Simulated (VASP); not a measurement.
**CrB: accuracy against cost in the PAW data sets and SCF solver**

How sensitive are energy, pressure and forces of CrB to the PAW data sets and SCF solver? The atoms are off their equilibrium sites, so that forces can be compared too. The series runs use PBEsol. The PAW data sets tried: minimal 64: Cr B; recommended 64: Cr_pv B; recommended 54: Cr_pv B; semicore 64: Cr_sv B; gw 64: Cr_sv_GW B_GW; hard 64: Cr_pv B_h; soft 64: Cr_pv B_s. The SCF solver tried: ALGO = Normal; ALGO = Fast; ALGO = VeryFast; ALGO = All; ALGO = Damped; AMIX = 0.1, BMIX = 0.01; AMIX = 0.8; IMIX = 1, AMIX = 0.2. Left out of this account: 1 further run (self-consistent run: it diverged and was aborted). The atoms of the start are displaced at random from the sites of a Cmcm cell.

Calculated with VASP 6.6.1; PBEsol, spin-polarised from a ferromagnetic start; plane waves and PAW (Cr, B), in the first sound run; inputs show where later runs differ.

## (1) The structure

The structure is triclinic, space group P1 (No. 1). Conventional cell: a = 2.932 Å, b = 2.969 Å, c = 4.200 Å, α = 110.70°, β = 90.00°, γ = 90.00°. Nearest to Cr lie 7 B at 2.07 to 2.33 Å. Nearest to Cr lie 7 B at 2.18 to 2.31 Å. Nearest to B lie 2 B at 1.77 to 1.83 Å and 7 Cr at 2.16 to 2.33 Å. Nearest to B lie 2 B at 1.77 to 1.83 Å and 7 Cr at 2.07 to 2.31 Å. Farther neighbours are not listed.

## (2) PAW data sets: minimal 64: Cr B

Data sets differ in which electrons are valence and how hard the partial waves are. PBEsol restores the gradient expansion of exchange and is tuned for the cells of solids.

INCAR

```
SYSTEM = CrB
PREC = Accurate
ENCUT = 420
EDIFF = 1E-06
NELM = 100
ISMEAR = -1
SIGMA = 0.05
LREAL = .FALSE.
ALGO = Normal
GGA = PS
NBANDS = 21
ISPIN = 2
MAGMOM = 3 3 0 0
LASPH = .TRUE.
LMAXMIX = 4
LORBIT = 11
LWAVE = .FALSE.
LCHARG = .FALSE.
KPAR = 4
ISIF = 2
```

POSCAR

```
CrB
1.0
    1.4845000000     -3.9290000000      0.0000000000
    1.4845000000      3.9290000000      0.0000000000
    0.0000000000      0.0000000000      2.9320000000
Cr B
2 2
Direct
    0.8444230000      0.1266050000      0.2430480000
    0.1581710000      0.8525320000      0.7502470000
    0.5569360000      0.4327550000      0.2501400000
    0.4410650000      0.5812210000      0.7621670000
```

KPOINTS

```
Automatic mesh
0
Gamma
8 8 8
0 0 0
```

The projector-augmented-wave data sets are Cr and B (PBE family, release 64).

On the command line:

```bash
> mpirun -np 4 vasp_std
```

What it wrote:

```text
[banner, memory and clock lines left out]
running    4 mpi-ranks, on    1 nodes
 distrk:  each k-point on    1 cores,    4 groups
 distr:  one band on    1 cores,    1 groups

 POSCAR found type information on POSCAR CrB
 POSCAR found :  2 types and       4 ions
|                                                                             |
|               ----> ADVICE to this user running VASP <----                  |
|                                                                             |
|     You enforced a specific xc type in the INCAR file but a different       |
|     [... a line on the potential file left out ...]
|     I HOPE YOU KNOW WHAT YOU ARE DOING!                                     |
|                                                                             |

 LDA part: xc-table for (Slater+PW92), standard interpolation
 POSCAR, INCAR and KPOINTS ok, starting setup
 FFT: planning ... GRIDC
 FFT: planning ... GRID_SOFT
 FFT: planning ... GRID
 WAVECAR not read
 entering main loop
       N       E                     dE             d eps       ncg     rms          rms(c)
DAV:   1     0.714593961926E+02    0.71459E+02   -0.61116E+03 22384   0.807E+02
DAV:   2    -0.373054582519E+02   -0.10876E+03   -0.98184E+02 21975   0.195E+02
DAV:   3    -0.434255803975E+02   -0.61201E+01   -0.58274E+01 25910   0.546E+01
DAV:   4    -0.435544571652E+02   -0.12888E+00   -0.12824E+00 26322   0.782E+00
DAV:   5    -0.435563774400E+02   -0.19203E-02   -0.19197E-02 27206   0.884E-01    0.333E+01
DAV:   6    -0.385186421941E+02    0.50377E+01   -0.23829E+01 30904   0.883E+01    0.114E+01
DAV:   7    -0.387549351295E+02   -0.23629E+00   -0.14572E+01 29596   0.687E+01    0.162E+01
DAV:   8    -0.367334023494E+02    0.20215E+01   -0.79326E+00 31511   0.323E+01    0.469E+00
DAV:   9    -0.366032860960E+02    0.13012E+00   -0.15562E-01 31713   0.627E+00    0.195E+00
DAV:  10    -0.365808670912E+02    0.22419E-01   -0.25872E-02 34362   0.228E+00    0.113E+00
DAV:  11    -0.365776998060E+02    0.31673E-02   -0.51449E-03 33556   0.836E-01    0.235E-01
DAV:  12    -0.365778042150E+02   -0.10441E-03   -0.80678E-04 31774   0.211E-01    0.922E-02
DAV:  13    -0.365778246124E+02   -0.20397E-04   -0.68568E-05 30650   0.968E-02    0.197E-02
DAV:  14    -0.365778280113E+02   -0.33989E-05   -0.10027E-05 28182   0.256E-02    0.145E-02
DAV:  15    -0.365778292843E+02   -0.12729E-05   -0.20613E-06 15527   0.190E-02    0.548E-03
DAV:  16    -0.365778287476E+02    0.53663E-06   -0.85750E-07 12626   0.923E-03
   1 F= -.36577829E+02 E0= -.36565954E+02  d E =-.237496E-01  mag=     0.0002
```

It took 36 s on 4 MPI ranks of Intel Xeon 6975P-C (Granite Rapids), shared host; peak memory 1.2 GiB.

The logs omit lines about the potential files and the build; timing stands in the text.

From OUTCAR (step 2):

```text
ion  position               nearest neighbor table
   1  0.844  0.127  0.243-   4 2.07   4 2.15   3 2.16   4 2.18   3 2.20   4 2.25   3 2.33   2 2.60
                             2 2.62   2 2.66   2 2.69   2 2.72   2 2.75
   2  0.158  0.853  0.750-   4 2.18   3 2.18   3 2.18   3 2.23   3 2.23   4 2.29   4 2.31   1 2.60
                             1 2.62   1 2.66   1 2.69   1 2.72   1 2.75
   3  0.557  0.433  0.250-   4 1.77   4 1.83   1 2.16   2 2.18   2 2.18   1 2.20   2 2.23   2 2.23
                             1 2.33
   4  0.441  0.581  0.762-   3 1.77   3 1.83   1 2.07   1 2.15   1 2.18   2 2.18   1 2.25   2 2.29
                             2 2.31

  LATTYP: Found a base centered orthorhombic cell.
 ALAT       =     2.9690000000
 B/A-ratio  =     2.6466823846
 C/A-ratio  =     0.9875378915

 Subroutine GETGRP returns: Found  1 space group operations
 (whereof  1 operations were pure point group operations)

The static configuration has the point symmetry C_1 .

 Found    260 irreducible k-points:

   k-points           NKPTS =    260   k-points in BZ     NKDIM =    260   number of bands    NBANDS=     21

   dimension x,y,z NGX =    28 NGY =   28 NGZ =   20
   dimension x,y,z NGXF=    56 NGYF=   56 NGZF=   40

   ENCUT  =  420.0 eV  30.87 Ry    5.56 a.u.   7.02  7.02  4.90*2*pi/ulx,y,z

   NELECT =      18.0000    total number of electrons

 k-points in reciprocal lattice and weights: Automatic mesh
   0.00000000  0.00000000  0.00000000       0.002
   0.12500000 -0.00000000  0.00000000       0.004
  -0.00000000  0.12500000  0.00000000       0.004
   0.25000000 -0.00000000  0.00000000       0.004
  -0.00000000  0.25000000  0.00000000       0.004
   0.37500000  0.00000000  0.00000000       0.004
   0.00000000  0.37500000  0.00000000       0.004
   0.50000000 -0.00000000  0.00000000       0.002
  -0.00000000  0.50000000  0.00000000       0.002
[...]
-0.37500000  0.37500000  0.50000000       0.004
   0.50000000  0.50000000  0.50000000       0.002

 average (electrostatic) potential at core
       1 -40.7545       2 -40.6965       3 -24.3804       4 -24.3963

 E-fermi :   8.2691

 spin component 1
 k-point     1 :       0.0000    0.0000    0.0000
  band No.  band energies     occupation
    ...
      6       5.3127      1.00000
      7       6.5228      1.00000
      8       7.4880      1.00000
      9       7.7741      0.99995
     10       8.2542      0.57424
     11       8.6411      0.00059
     12       8.8754      0.00001
     13       9.3708      0.00000
     14      12.1074      0.00000
     15      13.0029      0.00000
    ...

 k-point     2 :       0.1250   -0.0000    0.0000
  band No.  band energies     occupation
    ...
      6       5.5214      1.00000
      7       6.9952      1.00000
      8       7.1018      1.00000
      9       7.3689      1.00000
     10       7.7113      0.99999
     11       8.6832      0.00025
     12       9.3590      0.00000
     13       9.9991      0.00000
     14      11.7921      0.00000
     15      12.4913      0.00000
    ...

 k-point     3 :      -0.0000    0.1250    0.0000
  band No.  band energies     occupation
    ...
      6       5.5306      1.00000
      7       6.8882      1.00000
      8       7.1117      1.00000
      9       7.5119      1.00000
     10       7.6598      0.99999
     11       8.7015      0.00018
     12       9.4736      0.00000
     13       9.9627      0.00000
     14      11.7683      0.00000
     15      12.4805      0.00000
    ...

 k-point     4 :       0.2500   -0.0000    0.0000
  band No.  band energies     occupation
    ...
      6       5.6746      1.00000
      7       6.7000      1.00000
      8       7.1698      1.00000
      9       7.3245      1.00000
     10       7.8022      0.99991
     11       8.2895      0.39966
     12       9.5073      0.00000
     13      10.6400      0.00000
     14      11.1988      0.00000
     15      12.0666      0.00000
    ...

 k-point     5 :      -0.0000    0.2500    0.0000
  band No.  band energies     occupation
    ...
      6       5.5263      1.00000
      7       6.6464      1.00000
      8       7.1245      1.00000
      9       7.3562      1.00000
     10       8.0341      0.99099
     11       8.3214      0.26003
     12       9.6027      0.00000
     13      10.5509      0.00000
     14      11.2279      0.00000
     15      12.1479      0.00000
    ...

 k-point     6 :       0.3750    0.0000    0.0000
  band No.  band energies     occupation
    ...
      6       5.6694      1.00000
      7       6.4231      1.00000
      8       6.8579      1.00000
      9       7.7201      0.99998
     10       7.8579      0.99973
     11       8.6502      0.00049
     12       9.2742      0.00000
     13       9.7163      0.00000
     14      11.7608      0.00000
     15      11.9610      0.00000
    ...

  Total       -3.2954029     -2.3083732     -2.6802045      0.2879579      0.0119823      0.1543393
  in kB     -154.3700031   -108.1335397   -125.5516193     13.4891129      0.5612981      7.2298767
  external PRESSURE =    -129.3517207 kB  Pullay stress =       0.0000000 kB

  energy-cutoff  :      420.00
  volume of cell :       34.20
      direct lattice vectors                 reciprocal lattice vectors
     1.484500000 -3.929000000  0.000000000     0.336813742 -0.127258844  0.000000000
     1.484500000  3.929000000  0.000000000     0.336813742  0.127258844  0.000000000
     0.000000000  0.000000000  2.932000000     0.000000000  0.000000000  0.341064120

 POSITION                                       TOTAL-FORCE (eV/Angst)
 -----------------------------------------------------------------------------------
      1.44149     -2.82031      0.71262         0.836165      0.431538      0.562649
      1.50039      2.72814      2.19972        -0.202469      1.206149      0.021026
      1.46920     -0.48791      0.73341         0.044784     -0.604049      0.195928
      1.51758      0.55067      2.23467        -0.678480     -1.033637     -0.779604
 -----------------------------------------------------------------------------------
    total drift:                               -0.000052      0.000257      0.000011

  FREE ENERGIE OF THE ION-ELECTRON SYSTEM (eV)
  ---------------------------------------------------
  free  energy   TOTEN  =       -36.5778287476 eV

  energy  without entropy=      -36.5540791366  energy(sigma->0) =      -36.56595394

 total charge
# of ion       s       p       d       tot
------------------------------------------
    1        0.484   0.820   4.607   5.910
    2        0.467   0.777   4.553   5.797
    3        0.690   1.245   0.000   1.936
    4        0.699   1.259   0.000   1.958
--------------------------------------------------
tot          2.341   4.100   9.160  15.601

 magnetization (x)
# of ion       s       p       d       tot
------------------------------------------
    1       -0.000  -0.000  -0.000  -0.000
    2        0.000   0.000   0.001   0.001
    3       -0.000  -0.000   0.000  -0.000
    4       -0.000  -0.000   0.000  -0.000
--------------------------------------------------
tot         -0.000  -0.000   0.000   0.000

[... 6 further parts left out ...]
```

The moments of the start collapse, so the state is non-magnetic; other starts or orders were not tried. The PAW data sets were made with PBE, which is usual practice but a small mismatch for other functionals. The data set Cr keeps the semicore shell frozen, which is cheaper and a little less accurate.

This step gave:

```
SCF cycles              : 16
electrons               : 18
bands                   : 21
irreducible k-points    : 260
symmetry operations     : 1
free energy (TOTEN)     : -36.58 eV
energy at zero smearing : -36.57 eV
Fermi energy            : 8.269 eV
pressure                : -12.94 GPa
metallic                : yes
```

Spin moment in the PAW sphere by atom:

```csv
atom,spin moment in the PAW sphere (μB)
Cr1,0.0000
Cr2,0.0010
B3,0.0000
B4,0.0000
```

The series starts at -9.1415 eV an atom and -12.94 GPa, after 16 cycles in 36 s.

## (3) PAW data sets: recommended 64: Cr pv B

This step: PBEsol, spin-polarised from a ferromagnetic start; plane waves and PAW (Cr_pv, B) (VASP 6.6.1).

INCAR: that of step 2 with these lines changed.

```diff
@@ -10,3 +10,3 @@
 GGA = PS
-NBANDS = 21
+NBANDS = 27
 ISPIN = 2
```

POSCAR is that of step 2.

KPOINTS is that of step 2.

PAW data sets: Cr_pv and B (PBE family, release 64).

On the command line:

```bash
> mpirun -np 4 vasp_std
```

What it wrote:

```text
[banner, memory and clock lines left out]
running    4 mpi-ranks, on    1 nodes
[...]
[... a notice as in an earlier step ...]

 LDA part: xc-table for (Slater+PW92), standard interpolation
 POSCAR, INCAR and KPOINTS ok, starting setup
[...]
entering main loop
       N       E                     dE             d eps       ncg     rms          rms(c)
DAV:   1     0.266477821560E+03    0.26648E+03   -0.14555E+04 28328   0.113E+03
DAV:   2    -0.312859992528E+02   -0.29776E+03   -0.28205E+03 28332   0.360E+02
DAV:   3    -0.434707526110E+02   -0.12185E+02   -0.11919E+02 31979   0.821E+01
DAV:   4    -0.436297674212E+02   -0.15901E+00   -0.15854E+00 33945   0.878E+00
[...]
DAV:  13    -0.366770050096E+02   -0.76340E-05   -0.45499E-05 32953   0.542E-02    0.248E-02
DAV:  14    -0.366770081402E+02   -0.31305E-05   -0.95717E-06 31638   0.255E-02    0.130E-02
DAV:  15    -0.366770083066E+02   -0.16642E-06   -0.82983E-07 17558   0.107E-02
   1 F= -.36677008E+02 E0= -.36665200E+02  d E =-.236161E-01  mag=     0.0001
```

Run time: 45 s. Hardware: 4 MPI ranks; peak memory 1.4 GiB; 2.8 min of CPU time.

Parts of OUTCAR (step 3):

```text
  Total       -3.6227018     -2.5766333     -2.9488958      0.2596151      0.0050155      0.1471755
  in kB     -169.7020066   -120.6999267   -138.1382095     12.1614222      0.2349460      6.8942935
  external PRESSURE =    -142.8467142 kB  Pullay stress =       0.0000000 kB

 POSITION                                       TOTAL-FORCE (eV/Angst)
 -----------------------------------------------------------------------------------
      1.44149     -2.82031      0.71262         0.813394      0.349960      0.549893
      1.50039      2.72814      2.19972        -0.201750      1.252460      0.020921
      1.46920     -0.48791      0.73341         0.046022     -0.590826      0.194067
      1.51758      0.55067      2.23467        -0.657666     -1.011594     -0.764881
 -----------------------------------------------------------------------------------
    total drift:                                0.000264      0.000587     -0.000226

  FREE ENERGIE OF THE ION-ELECTRON SYSTEM (eV)
  ---------------------------------------------------
  free  energy   TOTEN  =       -36.6770083066 eV

  energy  without entropy=      -36.6533922473  energy(sigma->0) =      -36.66520028

[... 2 parts as in an earlier step ...]

[... 2 further parts left out ...]
[key lines of the parts left out:]
E-fermi :  10.5479
```

With 30 valence electrons the pressure is -14.28 GPa, -1.35 GPa from the first of the series, after 15 cycles in 45 s.

## (4) PAW data sets: recommended 54: Cr pv B

INCAR is that of step 3.

POSCAR is that of step 3.

KPOINTS is that of step 3.

PAW data sets: Cr_pv and B (PBE family, release 54).

On the command line:

```bash
> mpirun -np 4 vasp_std
```

What it wrote:

```text
[... set-up lines as in an earlier step ...]
 entering main loop
       N       E                     dE             d eps       ncg     rms          rms(c)
[... 15 cycles as in an earlier step ...]
   1 F= -.36677008E+02 E0= -.36665200E+02  d E =-.236161E-01  mag=     0.0001
```

Run time: 48 s. Hardware: 4 MPI ranks; peak memory 1.4 GiB; 2.6 min of CPU time.

From OUTCAR (step 4):

```text
[... 7 parts as in an earlier step ...]

[... 1 further part left out ...]
[key lines of the parts left out:]
E-fermi :  10.5479
```

With 30 valence electrons the pressure is -14.28 GPa, -1.35 GPa from the first of the series, after 15 cycles in 48 s.

## (5) PAW data sets: semicore 64: Cr sv B

This step: PBEsol, spin-polarised from a ferromagnetic start; plane waves and PAW (Cr_sv, B) (VASP 6.6.1).

INCAR: that of step 4 with these lines changed.

```diff
@@ -2,3 +2,3 @@
 PREC = Accurate
-ENCUT = 420
+ENCUT = 520
 EDIFF = 1E-06
@@ -10,3 +10,3 @@
 GGA = PS
-NBANDS = 27
+NBANDS = 29
 ISPIN = 2
```

POSCAR is that of step 4.

KPOINTS is that of step 4.

Potentials, in the order of the species: Cr_sv and B (PBE family, release 64).

On the command line:

```bash
> mpirun -np 4 vasp_std
```

What it wrote:

```text
[... set-up lines as in an earlier step ...]
 entering main loop
       N       E                     dE             d eps       ncg     rms          rms(c)
DAV:   1     0.544011699392E+03    0.54401E+03   -0.17851E+04 38734   0.351E+03
DAV:   2    -0.649454091175E+00   -0.54466E+03   -0.51770E+03 36104   0.701E+02
DAV:   3    -0.384121101069E+02   -0.37763E+02   -0.36765E+02 42898   0.199E+02
DAV:   4    -0.431765717685E+02   -0.47645E+01   -0.47007E+01 57496   0.434E+01
[...]
DAV:  15    -0.368729236249E+02    0.64874E-05   -0.14067E-05 47169   0.566E-02    0.206E-02
DAV:  16    -0.368729225910E+02    0.10339E-05   -0.43441E-06 32405   0.286E-02    0.524E-03
DAV:  17    -0.368729225787E+02    0.12269E-07   -0.93835E-07 22382   0.135E-02
   1 F= -.36872923E+02 E0= -.36861186E+02  d E =-.234741E-01  mag=     0.0000
```

It took 82 s on 4 MPI ranks; peak memory 1.8 GiB; 4.5 min of CPU time.

From OUTCAR (step 5):

```text
  Total       -3.8782937     -2.8613950     -3.2015233      0.2633575      0.0068309      0.1466550
  in kB     -181.6749632   -134.0393161   -149.9723039     12.3367315      0.3199855      6.8699149
  external PRESSURE =    -155.2288611 kB  Pullay stress =       0.0000000 kB

 POSITION                                       TOTAL-FORCE (eV/Angst)
 -----------------------------------------------------------------------------------
      1.44149     -2.82031      0.71262         0.815796      0.360418      0.551294
      1.50039      2.72814      2.19972        -0.201599      1.252789      0.022490
      1.46920     -0.48791      0.73341         0.046760     -0.597715      0.192474
      1.51758      0.55067      2.23467        -0.660956     -1.015493     -0.766258
 -----------------------------------------------------------------------------------
    total drift:                                0.000095      0.000114      0.000365

  FREE ENERGIE OF THE ION-ELECTRON SYSTEM (eV)
  ---------------------------------------------------
  free  energy   TOTEN  =       -36.8729225787 eV

  energy  without entropy=      -36.8494484408  energy(sigma->0) =      -36.86118551

 magnetization (x)
# of ion       s       p       d       tot
------------------------------------------
    1        0.000  -0.000   0.000   0.000
    2        0.000   0.000   0.000   0.000
    3       -0.000  -0.000   0.000  -0.000
    4       -0.000  -0.000   0.000  -0.000
--------------------------------------------------
tot          0.000  -0.000   0.000   0.000

[... 3 further parts left out ...]
[key lines of the parts left out:]
E-fermi :  12.6303
```

With 34 valence electrons the pressure is -15.52 GPa, -2.59 GPa from the first of the series, after 17 cycles in 82 s.

[end of part 1 of 3]

[Lines on the potential files, build, host, timing and source positions are cut from VASP's logs without a mark.]

[Logs are printed without paths, hosts, clocks, repeated set-up lines and the standing remarks that a program may print on its own settings, such as how far it seeks lower states.]

[Hosts, paths, dates, database ids (printed as entryN), source tags and the programs' standing remarks are cut or masked in the printed files.]

[A measured line is paired with the nearest computed mode of its activity, which favours agreement.]

[In band tables of VASP the shares of atoms and orbitals are scaled to a sum of 1 inside the atoms' spheres.]
